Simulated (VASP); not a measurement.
Energy against volume of ZnSe (zinc blende). Calculation: PBE GGA with D3 dispersion (zero damping), VASP's PBE PAW potentials (set 64) (plane waves; VASP).

```
V (Å³/atom)  E (eV/atom)
-----------  -----------
21.345          -3.27089
22.026          -3.28514
22.707          -3.28966
23.388          -3.28592
24.069          -3.27521
```

### Question
Fit a third-order Birch-Murnaghan equation of state.

### Answer

```json
{
  "volume_per_atom": "22.72 Å³/atom",
  "bulk_modulus": "64.3 GPa",
  "pressure_derivative_of_the_bulk_modulus": "4.57",
  "lattice_constant_a": "5.665 Å"
}
```

Measured: bulk modulus 62.4 GPa (computed value off by +3.0 %), as given by Cormac Toher et al., Physical Review Materials (2017), arXiv:1611.05714; a 5.668 Å (computed value lower by less than 0.1 %), as given by Martin Albrecht et al., Physical review. B, Condensed matter (1997), arXiv:cond-mat/9706128. The calculation is for a static lattice, while the measured bulk modulus, a hold thermal and zero-point effects, which are part of the difference.

The compound is ZnSe in the zinc blende structure. It was relaxed first.
